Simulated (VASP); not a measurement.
# LiPb (Pm-3m) in VASP: a series of runs, part 2 of 2

VASP 6.6.1. Earlier steps stand in the parts before.

### 3 Single point, LDA (20.40 Å³/atom)

This run uses another cell than the first one, of 20.40 Å³/atom.

Input file INCAR:

```
PREC = Accurate
ENCUT = 520
EDIFF = 1E-7
ISMEAR = -1
SIGMA = 0.15
LREAL = F
LASPH = T
NELM = 80
ALGO = Fast
ISIF = 2
LWAVE = F
LCHARG = T
LELF = T
LVHAR = T
NBANDS = 16
```

Input file KPOINTS:

```
Automatic mesh
0
Gamma
  12 12 12
```

Input file POSCAR:

```
LiPb
1.0
    3.4424763074      0.0000000000      0.0000000000
    0.0000000000      3.4424763074      0.0000000000
    0.0000000000      0.0000000000      3.4424763074
Li Pb
1 1
Direct
    0.5000000000      0.5000000000      0.5000000000
    0.0000000000      0.0000000000      0.0000000000
```

Potentials or basis: VASP PAW LDA potentials, release 64 (Li_sv, Pb_d).

Command:

```console
> cat potpaw_LDA.64/Li_sv/POTCAR potpaw_LDA.64/Pb_d/POTCAR > POTCAR
> mpirun -np 1 vasp_std > vasp.out
```

OUTCAR:

```text
PREC = Accurate
   ENCUT = 520
   EDIFF = 1E-7
   ISMEAR = -1
   LREAL = F
   LASPH = T
   NELM = 80
   ISIF = 2

 ion  position               nearest neighbor table
   1  0.500  0.500  0.500-   2 2.98   2 2.98   2 2.98   2 2.98   2 2.98   2 2.98   2 2.98   2 2.98

   2  0.000  0.000  0.000-   1 2.98   1 2.98   1 2.98   1 2.98   1 2.98   1 2.98   1 2.98   1 2.98

  LATTYP: Found a simple cubic cell.
 ALAT       =     3.4424763074

  Lattice vectors:

 A1 = (   3.4424763074,   0.0000000000,   0.0000000000)
 A2 = (   0.0000000000,   3.4424763074,   0.0000000000)
 A3 = (   0.0000000000,   0.0000000000,   3.4424763074)

Analysis of symmetry for initial positions (statically):
=====================================================================
 Subroutine PRICEL returns:
 Original cell was already a primitive cell.

 Routine SETGRP: Setting up the symmetry group for a
 simple cubic supercell.

 Subroutine GETGRP returns: Found 48 space group operations
 (whereof 48 operations were pure point group operations)
 out of a pool of 48 trial point group operations.

The static configuration has the point symmetry O_h .

Analysis of symmetry for dynamics (positions and initial velocities):
=====================================================================
 Subroutine PRICEL returns:
 Original cell was already a primitive cell.

 Routine SETGRP: Setting up the symmetry group for a
 simple cubic supercell.

 Subroutine GETGRP returns: Found 48 space group operations
 (whereof 48 operations were pure point group operations)
 out of a pool of 48 trial point group operations.

The dynamic configuration has the point symmetry O_h .

 Subroutine INISYM returns: Found 48 space group operations
 (whereof 48 operations are pure point group operations),
 and found     1 'primitive' translations

----------------------------------------------------------------------------------------

                                     Primitive cell

  volume of cell :      40.7956

  direct lattice vectors                    reciprocal lattice vectors
     3.442476307  0.000000000  0.000000000     0.290488564  0.000000000  0.000000000
     0.000000000  3.442476307  0.000000000     0.000000000  0.290488564  0.000000000
     0.000000000  0.000000000  3.442476307     0.000000000  0.000000000  0.290488564

  length of vectors
     3.442476307  3.442476307  3.442476307     0.290488564  0.290488564  0.290488564

  position of ions in fractional coordinates (direct lattice)
     0.500000000  0.500000000  0.500000000
     0.000000000  0.000000000  0.000000000

  ion indices of the primitive-cell ions
   primitive index   ion index
                 1           1
                 2           2

----------------------------------------------------------------------------------------

 KPOINTS: Automatic mesh

Automatic generation of k-mesh.
 Grid dimensions read from file:
 generate k-points for:   12   12   12

 Generating k-lattice:

  Cartesian coordinates                     Fractional coordinates (reciprocal lattice)
     0.024207380  0.000000000  0.000000000     0.083333333  0.000000000  0.000000000
     0.000000000  0.024207380  0.000000000     0.000000000  0.083333333  0.000000000
     0.000000000  0.000000000  0.024207380     0.000000000  0.000000000  0.083333333

  Length of vectors
     0.024207380  0.024207380  0.024207380

  Shift w.r.t. Gamma in fractional coordinates (k-lattice)
     0.000000000  0.000000000  0.000000000

 Subroutine IBZKPT returns following result:
 ===========================================

 Found     84 irreducible k-points:

 Following reciprocal coordinates:
            Coordinates               Weight
  0.000000  0.000000  0.000000      1.000000
  0.083333  0.000000  0.000000      6.000000
  0.166667  0.000000  0.000000      6.000000
  0.250000  0.000000  0.000000      6.000000
  0.333333  0.000000  0.000000      6.000000
  0.416667  0.000000  0.000000      6.000000
[... 16 lines left out ...]
  0.333333  0.333333  0.000000     12.000000
  0.416667  0.333333  0.000000     24.000000
 [... further k-points ...]
   k-points           NKPTS =     84   k-points in BZ     NKDIM =     84   number of bands    NBANDS=     16
   number of dos      NEDOS =    301   number of ions     NIONS =      2
   total plane-waves  NPLWV =  21952
   dimension x,y,z NGX =    28 NGY =   28 NGZ =   28
   dimension x,y,z NGXF=    56 NGYF=   56 NGZF=   56
   ions per type =               1   1
   NGX,Y,Z   is equivalent  to a cutoff of  13.52, 13.52, 13.52 a.u.
   NGXF,Y,Z  is equivalent  to a cutoff of  27.04, 27.04, 27.04 a.u.
 SYSTEM =  unknown system
   PREC   = accura    normal or accurate (medium, high low for compatibility)
   ISTART =      0    job   : 0-new  1-cont  2-samecut
   ICHARG =      2    charge: 1-file 2-atom 10-const
   ISPIN  =      1    spin polarized calculation?
   LNONCOLLINEAR =      F non collinear calculations
   LSORBIT =      F    spin-orbit coupling
   LASPH  =      T    aspherical Exc in radial PAW
   ENCUT  =  520.0 eV  38.22 Ry    6.18 a.u.   6.40  6.40  6.40*2*pi/ulx,y,z
   NELM   =     80;   NELMIN=  2; NELMDL= -5     # of ELM steps
   EDIFF  = 0.1E-06   stopping-criterion for ELM
   LREAL  =      F    real-space projection
   EDIFFG = 0.1E-05   stopping-criterion for IOM
   NSW    =      0    number of steps for IOM
   IBRION =     -1    ionic relax: 0-MD 1-quasi-New 2-CG
   NFREE  =      0    steps in history (QN), initial steepest desc. (CG)
   ISIF   =      2    stress and relaxation
   ISYM   =      2    0-nonsym 1-usesym 2-fastsym
   POTIM  = 0.5000    time-step for ionic-motion
   TEBEG  =    0.0;   TEEND  =   0.0 temperature during run
   PSTRESS=    0.0 pullay stress
   NELECT =      17.0000    total number of electrons
   NUPDOWN=      -1.0000    fix difference up-down
   EMIN   =  10.00;   EMAX   =-10.00  energy-range for DOS
   EFERMI =   0.00;   METHOD = LEGACY
   ISMEAR =    -1;   SIGMA  =   0.15  broadening in eV -4-tet -1-fermi 0-gaus
   EFERMI_NEDOS =   21; number of points for ismear=-14 and -15
   IALGO  =     68    algorithm
   IMIX   =      4    mixing-type and parameters
     AMIX     =   0.40;   BMIX     =  1.00
     AMIX_MAG =   1.60;   BMIX_MAG =  1.00
  volume/ion in A,a.u.               =      20.40       137.65
  Fermi-wavevector in a.u.,A,eV,Ry     =   1.222795  2.310747 20.343793  1.495227
  Thomas-Fermi vector in A             =   2.357929
   LORBIT       =      0    0 simple, 1 ext, 2 COOP (PROOUT), +10 PAW based schemes
   GGA     = CA    functional components
   LHFCALC =     F    Hartree Fock is set to
   AEXX    =    0.0000 exact exchange contribution
   IVDW    =     0    specifies the selected vdW correction
   LEPSILON=     F    determine dielectric tensor
   LRPA    =     F    only Hartree local field effects (RPA)
 non-spin polarized calculation
 RMM-DIIS sequential band-by-band and
  energy-cutoff  :      520.00
  volume of cell :       40.80
 maximum number of plane-waves:      1116
 NGX is ok and might be reduce to    28
   NGX = 13   NGY = 13   NGZ = 13

 number of electron      16.9999996 magnetization

 Free energy of the ion-electron system (eV)
  ---------------------------------------------------
  ext. energy  EPLUGINS =         0.00000000
  ---------------------------------------------------
  free energy    TOTEN  =        -6.97596199 eV

  energy without entropy =       -6.92158907  energy(sigma->0) =       -6.94877553

 E-fermi :   6.1778     XC(G=0): -10.0494

 val. band max:        6.1352166150   @ k =   0.1667   0.0000   0.0000
 cond. band min:       6.1978305544   @ k =   0.5000   0.2500   0.0000
 fundamental gap:      0.0626139394
 Fermi energy:         6.1777971701

 k-point     1 :       0.0000    0.0000    0.0000
  band No.  band energies     occupation
      1     -39.5457      2.00000
      2     -10.8061      2.00000
      3     -10.8061      2.00000
      4     -10.4848      2.00000
      5     -10.4848      2.00000
      6     -10.4848      2.00000
[... 8 lines left out ...]
     15      19.5768      0.00000
     16      19.5770      0.00000
[... 419 lines left out ...]
 k-point    24 :       0.4167    0.3333    0.0000
  band No.  band energies     occupation
      1     -39.5426      2.00000
      2     -10.6821      2.00000
      3     -10.6762      2.00000
      4     -10.5689      2.00000
      5     -10.5488      2.00000
      6     -10.4137      2.00000
[... 8 lines left out ...]
     15      19.2080      0.00000
     16      19.3763      0.00000

 [... further k-points ...]
[... 5 lines left out ...]
  --------------------------------------------------------------------------------------
  -------------------------------------------------------------------------------------
  Total        0.2119044      0.2119044      0.2119044     -0.0000000      0.0000000     -0.0000000
  in kB        8.3221912      8.3221912      8.3221912     -0.0000000      0.0000000     -0.0000000
  external PRESSURE =       8.3221912 kB  Pullay stress =       0.0000000 kB

 VOLUME and BASIS-vectors are now :
 -----------------------------------------------------------------------------
  energy-cutoff  :      520.00
  volume of cell :       40.80
      direct lattice vectors                 reciprocal lattice vectors
     3.442476307  0.000000000  0.000000000     0.290488564  0.000000000  0.000000000
     0.000000000  3.442476307  0.000000000     0.000000000  0.290488564  0.000000000
     0.000000000  0.000000000  3.442476307     0.000000000  0.000000000  0.290488564

 POSITION                                       TOTAL-FORCE (eV/Angst)
 -----------------------------------------------------------------------------------
      1.72124      1.72124      1.72124         0.000000      0.000000      0.000000
      0.00000      0.00000      0.00000         0.000000      0.000000      0.000000
 -----------------------------------------------------------------------------------
    total drift:                                0.000000      0.000000      0.000000

  FREE ENERGIE OF THE ION-ELECTRON SYSTEM (eV)
  ---------------------------------------------------
  free  energy   TOTEN  =        -6.9759619880 eV

  energy  without entropy=       -6.9215890660  energy(sigma->0) =       -6.94877553
```

OSZICAR:

```text
N       E                     dE             d eps       ncg     rms          rms(c)
DAV:   1     0.131335878338E+03    0.13134E+03   -0.79520E+03  2720   0.117E+03
DAV:   2     0.201990471549E+01   -0.12932E+03   -0.12415E+03  2944   0.310E+02
DAV:   3    -0.684457370260E+01   -0.88645E+01   -0.87455E+01  5032   0.728E+01
[... 11 lines left out ...]
RMM:  15    -0.697596148201E+01   -0.75297E-06   -0.61705E-06  4604   0.183E-02    0.399E-03
RMM:  16    -0.697596169161E+01   -0.20960E-06   -0.36165E-06  4280   0.147E-02    0.268E-03
RMM:  17    -0.697596190708E+01   -0.21547E-06   -0.16876E-06  3826   0.850E-03    0.296E-03
RMM:  18    -0.697596198031E+01   -0.73225E-07   -0.10871E-06  3648   0.738E-03    0.273E-03
RMM:  19    -0.697596198802E+01   -0.77089E-08   -0.49745E-07  3450   0.507E-03
   1 F= -.69759620E+01 E0= -.69487755E+01  d E =-.543729E-01
```

stdout:

```text
POSCAR found type information on POSCAR LiPb
 POSCAR found :  2 types and       2 ions
 scaLAPACK will be used
 LDA part: xc-table for (Slater(with rela. corr.)+CA(PZ))
 , standard interpolation
 POSCAR, INCAR and KPOINTS ok, starting setup
 FFT: planning ... GRIDC
 FFT: planning ... GRID_SOFT
 FFT: planning ... GRID
 WAVECAR not read
 entering main loop
WARNING in EDDRMM: call to ZHEGV failed, returncode =   8  4     15
WARNING in EDDRMM: call to ZHEGV failed, returncode =   8  4     14
WARNING in EDDRMM: call to ZHEGV failed, returncode =   6  3      9
WARNING in EDDRMM: call to ZHEGV failed, returncode =   8  4     10
WARNING in EDDRMM: call to ZHEGV failed, returncode =   6  3      8
 num prob RMM:  19    -0.697596198802E+01   -0.77089E-08   -0.49745E-07  3450   0.507E-03
```

It took 1.8 min on 1 thread of Oxide Virtual Turin-like, shared host; peak memory 0.14 GiB.

What came out:

```
Free energy            : -6.9760 eV
Band gap on the k mesh : zero (an odd number of electrons rules out a gap without spin polarisation)
```

Levels at points of the mesh, in eV from the Fermi level:
```tsv
k point	band 5	band 6	band 7	band 8	band 9	band 10	band 11	band 12	band 13	band 14
(0.00, 0.00, 0.00)	-16.66	-16.66	-10.98	2.28	2.28	2.28	6.24	6.74	6.74	13.40
(0.50, 0.00, 0.00)	-16.71	-16.65	-9.29	-4.30	4.88	4.88	6.43	7.48	7.48	8.35
(0.50, 0.50, 0.00)	-16.75	-16.51	-7.35	-3.09	-3.09	2.42	6.98	8.49	9.19	9.19
(0.50, 0.50, 0.50)	-16.50	-16.50	-5.54	-0.73	-0.73	-0.73	2.50	2.50	2.50	6.51
```

Caveat: the cutoff is under 1.25 times the usual one of these potentials, so pressure, stress and relaxed cells hold a basis-set (Pulay) error; spin-orbit coupling is left out, which moves the levels of the heavy elements.
